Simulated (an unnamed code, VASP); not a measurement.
# SnO in two plane-wave programs

Wanted: the spread between two codes on one cell, functional and k mesh. The structure shown is the end of the VASP relaxation below.

Calculated with the unnamed code; plane waves, with VASP 6.6.1 beside it; single point at r2SCAN and band structure at r2SCAN.

## (1) Starting point

The cell holds 4 atoms: 2 Sn and 2 O. Cell: a = 4.222 Å, b = 3.355 Å, c = 17.632 Å, α = 90.0°, β = 90.0°, γ = 90.0°. It derives from SnO. As first built, before any earlier steps moved the atoms: kind sheets cut from a layered crystal; sheets 1. Vacuum lies along c.

## (2) VASP: relaxation, r2SCAN

This run makes the geometry at which the two programs are then compared.

Lines of VASP's logs that name or quote its potential files are left out.

File INCAR:

```
SYSTEM = SnO
PREC = Normal
ENCUT = 400
EDIFF = 1E-05
NELM = 120
ISMEAR = 0
SIGMA = 0.05
LREAL = .FALSE.
ALGO = Normal
METAGGA = R2SCAN
LASPH = .TRUE.
NBANDS = 16
LORBIT = 11
LWAVE = .FALSE.
LCHARG = .FALSE.
KPAR = 2
IBRION = 2
NSW = 40
ISIF = 2
EDIFFG = -0.03
POTIM = 0.4
MAXMIX = 40
IDIPOL = 3
LDIPOL = .TRUE.
DIPOL = 0.5 0.5 0.5
```

File POSCAR:

```
SnO
1.0
    4.2219700000      0.0000000000      0.0000000000
    0.0000000000      3.3550050000      0.0000000000
    0.0000000000      0.0000000000     17.6317515691
Sn O
2 2
Direct
    0.5131440000      0.0000000000      0.5746310300
    0.0131440000      0.5000000000      0.4253689700
    0.2368570000      0.5000000000      0.5349970230
    0.7368570000      0.0000000000      0.4650029770
```

File KPOINTS:

```
Automatic mesh
0
Gamma
6 7 1
0 0 0
```

Potentials, in the order of the species: Sn and O (PBE family, release 64).

Launch:

```console
mpirun -np 2 vasp_std
```

Numbers of over 12 decimals in the logs are rounded to 6 here.

The log of the run:

```text
[banner, memory and clock lines left out]
running    2 mpi-ranks, on    1 nodes
 distrk:  each k-point on    1 cores,    2 groups
 distr:  one band on    1 cores,    1 groups

 POSCAR found type information on POSCAR SnO
 POSCAR found :  2 types and       4 ions
|                                                                             |
|               ----> ADVICE to this user running VASP <----                  |
|                                                                             |
|     You enforced a specific xc type in the INCAR file but a different       |
|     [... a line on the potential file left out ...]
|     I HOPE YOU KNOW WHAT YOU ARE DOING!                                     |
|                                                                             |

 LDA part: xc-table for (None), standard interpolation
 POSCAR, INCAR and KPOINTS ok, starting setup
 FFT: planning ... GRIDC
 FFT: planning ... GRID_SOFT
 FFT: planning ... GRID
 WAVECAR not read
 entering main loop
       N       E                     dE             d eps       ncg     rms          rms(c)
DAV:   1     0.865193276592E+02    0.86519E+02   -0.65518E+03   560   0.743E+02
DAV:   2    -0.528728827203E+02   -0.13939E+03   -0.13292E+03   736   0.185E+02
DAV:   3    -0.755838244056E+02   -0.22711E+02   -0.22506E+02   648   0.860E+01
DAV:   4    -0.760120749845E+02   -0.42825E+00   -0.42774E+00   632   0.132E+01
DAV:   5    -0.760180281802E+02   -0.59532E-02   -0.59511E-02   664   0.134E+00    0.114E+01
DAV:   6    -0.663159825092E+02    0.97020E+01   -0.16221E+01   704   0.273E+01    0.419E+00
DAV:   7    -0.666094239757E+02   -0.29344E+00   -0.11182E+00   608   0.655E+00    0.280E+00
DAV:   8    -0.666583184509E+02   -0.48894E-01   -0.38673E-01   672   0.545E+00    0.112E+00
DAV:   9    -0.666297292690E+02    0.28589E-01   -0.15286E-01   736   0.272E+00    0.172E-01
DAV:  10    -0.666340329024E+02   -0.43036E-02   -0.90557E-03   624   0.696E-01    0.120E-01
DAV:  11    -0.666360805784E+02   -0.20477E-02   -0.48795E-03   648   0.445E-01    0.650E-02
DAV:  12    -0.666375782089E+02   -0.14976E-02   -0.11366E-03   632   0.211E-01    0.555E-02
DAV:  13    -0.666379557508E+02   -0.37754E-03   -0.46129E-04   680   0.153E-01    0.177E-02
DAV:  14    -0.666381331309E+02   -0.17738E-03   -0.16083E-04   664   0.825E-02    0.637E-03
DAV:  15    -0.666381747965E+02   -0.41666E-04   -0.74613E-06   576   0.231E-02    0.721E-03
DAV:  16    -0.666383251773E+02   -0.15038E-03   -0.61894E-05   608   0.531E-02    0.430E-03
DAV:  17    -0.666383855461E+02   -0.60369E-04   -0.63000E-06   512   0.227E-02    0.455E-03
DAV:  18    -0.666384320243E+02   -0.46478E-04   -0.87157E-06   496   0.239E-02    0.643E-04
DAV:  19    -0.666384035432E+02    0.28481E-04   -0.79708E-07   552   0.840E-03    0.700E-04
DAV:  20    -0.666384017763E+02    0.17669E-05   -0.50182E-07   472   0.778E-03
   1 F= -.66638402E+02 E0= -.66638402E+02  d E =-.666384E+02
[... from here on, the cycles between the ionic steps are left out ...]
   2 F= -.66660644E+02 E0= -.66660644E+02  d E =-.222422E-01
   3 F= -.66664600E+02 E0= -.66664600E+02  d E =-.261982E-01
   4 F= -.66664591E+02 E0= -.66664591E+02  d E =-.261887E-01
   5 F= -.66667838E+02 E0= -.66667838E+02  d E =-.324794E-02
   6 F= -.66671208E+02 E0= -.66671208E+02  d E =-.661763E-02
   7 F= -.66674096E+02 E0= -.66674096E+02  d E =-.288820E-02
   8 F= -.66677529E+02 E0= -.66677529E+02  d E =-.632045E-02
   9 F= -.66677535E+02 E0= -.66677535E+02  d E =-.632697E-02
 curvature:  -3.41 expect dE=-0.102E-02 dE for cont linesearch -0.273E-08
 trial: gam= 0.13507 g(F)=  0.299E-03 g(S)=  0.000E+00 ort =-0.243E-05 (trialstep = 0.133E+01)
 search vector abs. value=  0.433E-03
 bond charge predicted
       N       E                     dE             d eps       ncg     rms          rms(c)
DAV:   1    -0.666776654180E+02   -0.13449E-03   -0.79444E-02   512   0.229E+00    0.550E-02
DAV:   2    -0.666778165704E+02   -0.15115E-03   -0.19497E-03   576   0.328E-01    0.415E-02
DAV:   3    -0.666776276393E+02    0.18893E-03   -0.12868E-04   576   0.985E-02    0.113E-02
DAV:   4    -0.666777203691E+02   -0.92730E-04   -0.24050E-05   416   0.421E-02    0.308E-03
DAV:   5    -0.666777615770E+02   -0.41208E-04   -0.36752E-06   512   0.185E-02    0.232E-03
DAV:   6    -0.666777670393E+02   -0.54623E-05   -0.23323E-06   392   0.164E-02
  10 F= -.66677767E+02 E0= -.66677767E+02  d E =-.231924E-03
 trial-energy change:   -0.000232  1 .order   -0.000226   -0.000398   -0.000054
 step:   1.5409(harm=  1.5409)  dis= 0.00270  next Energy=   -66.677766 (dE=-0.230E-03)
 reached required accuracy - stopping structural energy minimisation
```

From OUTCAR (step 2):

```text
ion  position               nearest neighbor table
   1  0.513  0.000  0.575-   4 2.15   3 2.16   3 2.16
   2  0.013  0.500  0.425-   3 2.15   4 2.16   4 2.16
   3  0.237  0.500  0.535-   2 2.15   1 2.16   1 2.16
   4  0.737  0.000  0.465-   1 2.15   2 2.16   2 2.16

  LATTYP: Found a simple orthorhombic cell.
 ALAT       =     3.3550050000
 B/A-ratio  =     1.2584094510
 C/A-ratio  =     5.2553577622

 Subroutine GETGRP returns: Found  4 space group operations
 (whereof  2 operations were pure point group operations)

The static configuration has the point symmetry C_1h.
 The point group associated with its full space group is C_2v.

 Found     16 irreducible k-points:

   k-points           NKPTS =     16   k-points in BZ     NKDIM =     16   number of bands    NBANDS=     16

   dimension x,y,z NGX =    24 NGY =   16 NGZ =   90
   dimension x,y,z NGXF=    48 NGYF=   32 NGZF=  180

   ENCUT  =  400.0 eV  29.40 Ry    5.42 a.u.   6.88  5.47 28.75*2*pi/ulx,y,z

   NELECT =      20.0000    total number of electrons

 k-points in reciprocal lattice and weights: Automatic mesh
   0.00000000  0.00000000  0.00000000       0.024
   0.16666667  0.00000000  0.00000000       0.048
   0.33333333  0.00000000  0.00000000       0.048
   0.50000000  0.00000000  0.00000000       0.024
   0.00000000  0.14285714  0.00000000       0.048
   0.16666667  0.14285714  0.00000000       0.095
   0.33333333  0.14285714  0.00000000       0.095
   0.50000000  0.14285714  0.00000000       0.048
   0.00000000  0.28571429  0.00000000       0.048
[...]
0.33333333  0.42857143  0.00000000       0.095
   0.50000000  0.42857143  0.00000000       0.048

 dipolmoment           0.000000      0.000000     -0.000000 electrons x Angstroem

 average (electrostatic) potential at core
       1 -54.9153       2 -54.9153       3 -81.2389       4 -81.2389

 E-fermi :  -2.8542

 k-point     1 :       0.0000    0.0000    0.0000
  band No.  band energies     occupation
    ...
      6      -6.8398      2.00000
      7      -6.6566      2.00000
      8      -5.5392      2.00000
      9      -4.6204      2.00000
     10      -3.4445      2.00000
     11       0.7641      0.00000
     12       0.9289      0.00000
     13       2.2872      0.00000
     14       2.6410      0.00000
     15       2.9647      0.00000
    ...

 k-point     2 :       0.1667    0.0000    0.0000
  band No.  band energies     occupation
    ...
      6      -6.5027      2.00000
      7      -6.5008      2.00000
      8      -5.6217      2.00000
      9      -4.4750      2.00000
     10      -3.5379      2.00000
     11       0.4989      0.00000
     12       0.9824      0.00000
     13       1.8930      0.00000
     14       2.4406      0.00000
     15       3.0210      0.00000
    ...

 k-point     3 :       0.3333    0.0000    0.0000
  band No.  band energies     occupation
    ...
      6      -6.1252      2.00000
      7      -6.0346      2.00000
      8      -5.8539      2.00000
      9      -4.3108      2.00000
     10      -3.8346      2.00000
     11       0.0229      0.00000
     12       0.2865      0.00000
     13       2.0454      0.00000
     14       2.7835      0.00000
     15       3.6748      0.00000
    ...

  Total       -1.2392636     -1.6938562     -1.1629084      0.0000000      0.0000000      0.0000000
  in kB       -7.9500616    -10.8663413     -7.4602315      0.0000000      0.0000000      0.0000000
  external PRESSURE =      -8.7588781 kB  Pullay stress =       0.0000000 kB

  energy-cutoff  :      400.00
  volume of cell :      249.75
      direct lattice vectors                 reciprocal lattice vectors
     4.221970000  0.000000000  0.000000000     0.236856254  0.000000000  0.000000000
     0.000000000  3.355005000  0.000000000     0.000000000  0.298062149  0.000000000
     0.000000000  0.000000000 17.631751569     0.000000000  0.000000000  0.056715863

 POSITION                                       TOTAL-FORCE (eV/Angst)
 -----------------------------------------------------------------------------------
      2.12846      0.00000     10.11112         0.005619      0.000000     -0.006352
      0.01747      1.67750      7.52063         0.005619      0.000000      0.006352
      1.03802      1.67750      9.36601        -0.005619      0.000000     -0.016435
      3.14901      0.00000      8.26575        -0.005619      0.000000      0.016435
 -----------------------------------------------------------------------------------
    total drift:                               -0.000783     -0.000000     -0.000026

  FREE ENERGIE OF THE ION-ELECTRON SYSTEM (eV)
  ---------------------------------------------------
  free  energy   TOTEN  =       -66.6777670393 eV

  energy  without entropy=      -66.6777670393  energy(sigma->0) =      -66.67776704

 reached required accuracy - stopping structural energy minimisation

 vacuum level on the upper side and lower side of the slab         2.443         2.443

 total charge
# of ion       s       p       d       tot
------------------------------------------
    1        1.469   1.252   0.271   2.992
    2        1.469   1.252   0.271   2.992
    3        1.601   3.474   0.000   5.075
    4        1.601   3.474   0.000   5.075
--------------------------------------------------
tot          6.140   9.452   0.542  16.133

[... 3 further parts left out ...]
```

CONTCAR:

```
SnO
   1.00000000000000
     4.2219699999999998    0.0000000000000000    0.0000000000000000
     0.0000000000000000    3.3550049999999998    0.0000000000000000
     0.0000000000000000    0.0000000000000000   17.6317515691000004
  Sn              O
     2     2
Direct
     0.5041388188600632    0.0000000000000000    0.5734610964139294
     0.0041388188600632    0.5000000000000000    0.4265389035860706
     0.2458621811399343    0.5000000000000000    0.5312011257640877
     0.7458621811399343    0.0000000000000000    0.4687988742359121
```

The data set Sn keeps the semicore shell frozen, which is cheaper and a little less accurate. The run keeps the 4 symmetry operations of its start, so it cannot find a distortion of lower symmetry.

## (3) the unnamed code: single point, r2SCAN

The unnamed code runs on its default PAW (the set named soft_2) files.

The same cell, functional, mesh and smearing now go to the unnamed code, which takes its cutoff from its data sets.

File input.yaml:

```yaml
crystal:
  lattice:
    - [4.22197, 0.0, 0.0]
    - [0.0, 3.355005, 0.0]
    - [0.0, 0.0, 17.63175157]
  atoms:
    - { symbol: Sn, position: [0.50413882, 0.0, 0.5734611] }
    - { symbol: Sn, position: [0.00413882, 0.5, 0.4265389] }
    - { symbol: O, position: [0.24586218, 0.5, 0.53120113] }
    - { symbol: O, position: [0.74586218, 0.0, 0.46879887] }
hamiltonian:
  xc: r2scan
  pseudopotentials: { kind: paw }
kpoints:
  mp_grid: { grid: [6, 7, 1] }
scf:
  occupations: { method: gaussian, width: 0.05 }
  n_extra_bands: 5
efield:
  axis: 3
  dipole_correction: true
  ramp_width: 0.04
output:
  forces: true
  eigenvalues: true
  write_density: true
  write_potential: true
  elf: true
  volumetric_format: npy
```

Launch:

```console
dft run input.yaml --threads 2 --pin off --max-ram 4608MiB --backend cpu --events-out ev --progress --plain --runs-dir out
```

The log of the run:

```text
scf.n_extra_bands = 5 over 20 filled bands (N_el = 40.0): the run solves 25 bands
Engine: dft, aarch64-unknown-linux-gnu
Pseudopotentials: kind: paw
Pseudopotential: Sn, paw, valence charge 14, recommended cutoff 500 eV (meta_gga), Sn.paw
Pseudopotential: O, paw, valence charge 6, recommended cutoff 500 eV (meta_gga), O.paw
Functional definition: r2SCAN
  parameter k0 = 0.174
  parameter k1 = 0.065
  parameter a1 = 4.9479
  exchange = r2scan_x(k0 = k0, k1 = k1, a1 = a1)
  correlation = r2scan_c
Crystal: 4 atoms, lattice volume = 249.749 Å³
Basis set: ecut = 500 eV, 6339 PW (Γ), exchange–correlation on 128×100×540 points (64 copies of the dense FFT grid, shifted against one another)
Bands: 25, of which v1, the nominal top of the filled ones, is band 20 counted from 1 (19 counted from 0)
Symmetry: 2 space group operations
k-points: 16 of 42 (time reversal used)
Non-local potential: Sn, projectors of the file, l = 0: 2, l = 1: 2, l = 2: 2, l = 3: 2
Non-local potential: O, projectors of the file, l = 0: 2, l = 1: 2, l = 2: 1
PAW form: soft (Blöchl's): semilocal exchange-correlation on the pseudo side does not see the compensation charge
PAW frozen core: Sn, regenerated for the run's functional (the file was generated under x = pbe(κ = 0.804, μ = 0.219515), c = pbe(β = 0.066725))
PAW frozen core: O, regenerated for the run's functional (the file was generated under x = pbe(κ = 0.804, μ = 0.219515), c = pbe(β = 0.066725))
PAW one-centre angular grid: Sn, 590 points (default); XC on 249 of its mesh's 2787 points in the sphere
PAW one-centre angular grid: O, 302 points (default); XC on 160 Gauss nodes
Initial density: superposition of atomic densities (neutral atoms: chi_scale 0, normalization atom), corrected by the library's trained network
Initial wavefunctions: pseudopotential atomic-orbital guess
Functional: x = r2scan, c = r2scan; τ floored in thin density (d = 2e-4 eV/Å³)
SCF iter   1: F=—  HF=-13214.220769 eV  |F-HF|=—  |Δ(HF+E_count)|=         —  Δρ=3.78e-3  dr2=4.00e-2  dr2_τ=1.06e-1  ethr=1.77e-3  p=0.000 e·Å  D=8.90e-14 V/Å  ΔV_dip=-0.00 eV  dr2_dipole=1.06e-9  V_vac-E_F(+/−)=4.02/4.02 eV  ⟨swp⟩=7.0  Hψ=1995  notcnv=0
efield: sawtooth ramp at fractional position 0.9800 (placed from the atoms, in the widest stretch of the axis that holds none; the zero of the levels goes with the place), width 0.0400; the density the first Hamiltonian is built on has a dipole p = 0.000 e·Å; the dipole correction subtracts the counter field D = 8.90e-14 V/Å, which shifts the + side's vacuum level by -0.00 eV against the − side's; the planar-averaged density in the ramp window peaks in size at 2.0e-5 e/Å³
preconditioner: auto → Resta (q_TF=auto, 2.011 Å⁻¹)  ε∞=1.6  [insulator: Δε(μ)=3.037 eV  Ē_g=18.762 eV  σ=0.050 eV  W_gap=1.00  n_scr=34 (ndim 8)  ℏωp=14.9 eV  f_vac=0.646  D(μ)=0.00/eV (n_scr^D=0)  ε∞_Penn≈1.6  vacuum switching on, ρ_ref=2.6e-2 e/Å³]
SCF iter   2: F=—  HF=-13214.277001 eV  |F-HF|=—  |Δ(HF+E_count)|=   5.62e-2  Δρ=2.10e-3  dr2=7.72e-3  dr2_τ=3.52e-4  ethr=1.00e-4  p=0.000 e·Å  D=1.20e-5 V/Å  ΔV_dip=-0.00 eV  dr2_dipole=2.27e-9  V_vac-E_F(+/−)=4.15/4.15 eV  ⟨swp⟩=3.1  Hψ=946  notcnv=0  defer=16
SCF iter   3: F=—  HF=-13214.278852 eV  |F-HF|=—  |Δ(HF+E_count)|=   1.85e-3  Δρ=1.21e-3  dr2=3.43e-3  dr2_τ=3.33e-4  ethr=1.93e-5  p=-0.000 e·Å  D=-2.63e-5 V/Å  ΔV_dip=0.00 eV  dr2_dipole=1.22e-8  V_vac-E_F(+/−)=4.17/4.17 eV  ⟨swp⟩=2.7  Hψ=611  notcnv=0  defer=16
SCF iter   4: F=—  HF=-13214.278269 eV  |F-HF|=—  |Δ(HF+E_count)|=   5.83e-4  Δρ=3.11e-4  dr2=2.72e-4  dr2_τ=4.88e-5  ethr=8.56e-6  p=0.000 e·Å  D=7.82e-6 V/Å  ΔV_dip=-0.00 eV  dr2_dipole=1.15e-9  V_vac-E_F(+/−)=4.21/4.21 eV  ⟨swp⟩=2.3  Hψ=603  notcnv=0  defer=16
SCF iter   5: F=—  HF=-13214.278287 eV  |F-HF|=—  |Δ(HF+E_count)|=   1.83e-5  Δρ=5.60e-5  dr2=6.07e-6  dr2_τ=3.95e-7  ethr=6.79e-7  p=-0.000 e·Å  D=-7.59e-7 V/Å  ΔV_dip=0.00 eV  dr2_dipole=5.24e-12  V_vac-E_F(+/−)=4.20/4.20 eV  ⟨swp⟩=2.1  Hψ=562  notcnv=0  defer=16
SCF iter   6: F=—  HF=-13214.278277 eV  |F-HF|=—  |Δ(HF+E_count)|=   1.05e-5  Δρ=2.26e-5  dr2=1.13e-6  dr2_τ=8.14e-8  ethr=1.52e-8  p=0.000 e·Å  D=3.00e-6 V/Å  ΔV_dip=-0.00 eV  dr2_dipole=1.96e-10  V_vac-E_F(+/−)=4.20/4.20 eV  ⟨swp⟩=3.0  Hψ=870  notcnv=0  defer=16
SCF iter   7: F=-13214.278277 eV  HF=-13214.278277 eV  |F-HF|=9.59e-9  |Δ(HF+E_count)|=   2.33e-7  Δρ=4.40e-6  dr2=3.59e-8  dr2_τ=3.10e-9  ethr=2.50e-10  p=-0.000 e·Å  D=-3.38e-6 V/Å  ΔV_dip=0.00 eV  dr2_dipole=2.35e-10  V_vac-E_F(+/−)=4.20/4.20 eV  ⟨swp⟩=17.0  Hψ=3596  notcnv=0
SCF 1 converged in 7 iterations: F = -13214.278277 eV  dr2 = 3.59e-8
  greatest PAW one-centre occupation: 0.993 electrons in one spin orbital (limit 2), on the Sn atom at site 0 (counted from 0), in its partial waves of l = 2
WARN: The output density's exchange-correlation potential varies sharply where the density is thin. Do not read a vacuum level from v_tot or v_xc, or from such a field of the output density. On a cell that repeats whose density bears no net charge and no dipole along the vacuum's axis use v_es (v_loc + v_h of the components); under efield.dipole_correction with no amplitude use v_es + v_field, which holds any externa [...]
SCF converged after 7 iterations
Free energy (F): -13214.278277 eV
Harris-Foulkes:  -13214.278277 eV  (|F-HF|=9.59e-9)
Internal energy: -13214.278277 eV  (E = F + TS)
E sigma→0 (E₀):  -13214.278277 eV
Fermi energy:    -0.262031 eV
Dipole field:    D = 0.000015 V/Å  (p = 0.000021 e·Å, saw-weighted, corrected)
Work function:   Φ+ = 4.2031 eV   Φ− = 4.2033 eV
Levels:          The Fermi level and band energies are counted from a zero that moves with the ramp; work functions are not
--- Per-component energies (eV) ---
  E_band       = -614.389116
  E_kinetic    = 723.784780
  E_local      = -20095.395710  (includes V_loc(G=0)·N_el)
  E_nonlocal   = 29.877157
  E_hartree    = 9959.966329
  E_xc         = -895.490315
  E_vxc        = -419.271917  (∫ρ·V_xc dr)
  E_paw        = -8638.002709  (= ΣΔE_a)
  E_vpaw       = -800.448096  (= ΣTr[D̂ρ^β])
  E_aug_tail   = 0.002001  (compensation charges beyond the density's cutoff)
  E_vtau       = 27.138172  (kinetic-family band-sum trace: ∫τ·v_τ [+ j·A + Jᵃ·Aᵃ] dr)
  E_efield     = 0.000000  (sawtooth field / dipole correction)
  E_vefield    = 0.000000  (∫n·V_field dr)
  E_ewald      = 5699.573433
  E_core_change = 1.406758  (= ΣΔE_core)
  E_smearing   = -0.000000  (= −TS)
  E_closure    = 0.000000  (closes the sum)
  Σ components = -13214.278277   (vs F -13214.278277, Δ=0.00e0)
--- Forces (eV/Å), atoms counted from 1 ---
  atom   1  Sn    -0.01119279     0.00000000    -0.04800648
  atom   2  Sn    -0.01118102     0.00000000     0.04807063
  atom   3  O      0.01117179     0.00000000    -0.00711114
  atom   4  O      0.01120369     0.00000000     0.00706862
  max |Σ_I F_I| component: 2.16e-5 eV/Å
--- Band table (eV; the first three rows and the last of 16) ---
  k-point 0: bands = [... 16 lower, -5.2524, -4.1063, -3.2241, -2.0711, 2.1705, 2.3419, 3.7128, 4.0432, ... 1 higher]
  k-point 1: bands = [... 16 lower, -5.0754, -3.9400, -3.2328, -2.0307, 2.6282, 2.6557, 3.9935, 4.2712, ... 1 higher]
  k-point 2: bands = [... 16 lower, -4.6840, -3.7802, -2.9774, -1.9480, 2.2318, 3.4183, 3.7271, 4.1008, ... 1 higher]
  k-point 15: bands = [... 16 lower, -4.3679, -4.3678, -1.8640, -1.8640, 2.3511, 2.3511, 2.8721, 2.8721, ... 1 higher]
```

The job ended after 28 s (2 threads of Arm Neoverse N1, shared host; peak memory 0.81 GiB).

## (4) Differences

Known differences besides the PAW data sets themselves: VASP keeps PBE cores, the unnamed code makes them for the functional; the data sets hold 40 valence electrons in the unnamed code (default PAW (the set named soft_2) files) and 20 in VASP; the cutoff is 500 eV in the unnamed code and 400 eV in VASP (PREC = Normal). Total energies have different zeros and are not compared.

Both answers:

| quantity | unnamed code | VASP | difference |
| --- | --- | --- | --- |
| gap on the k mesh (eV) | 3.034 | 2.995 | +0.039 |

At this near-relaxed geometry the largest component of a force difference is 42 meV/Å.

## (5) Further runs

The difference is large enough to ask for its cause, so further runs change the set-up of one program at a time, as the table lists.

```
                                    run  r.m.s. force difference (meV/Å)
                               as above                               20
     cores kept as stored, as VASP does                               19
The unnamed code's larger PAW set (cutoff 900 eV)                               16
```

Wall times of the further runs, in the table's order: the unnamed code 26 s and the unnamed code 97 s, on 2 threads of Arm Neoverse N1, shared host.

(Part 1 of 2 ends here.)

[Lines on the potential files, build, host, timing and source positions are cut from VASP's logs without a mark.]

[Logs are printed without paths, hosts, clocks, repeated set-up lines and the standing remarks that a program may print on its own settings, such as how far it seeks lower states.]

[Hosts, paths, dates, database ids (printed as entryN), source tags and the programs' standing remarks are cut or masked in the printed files.]
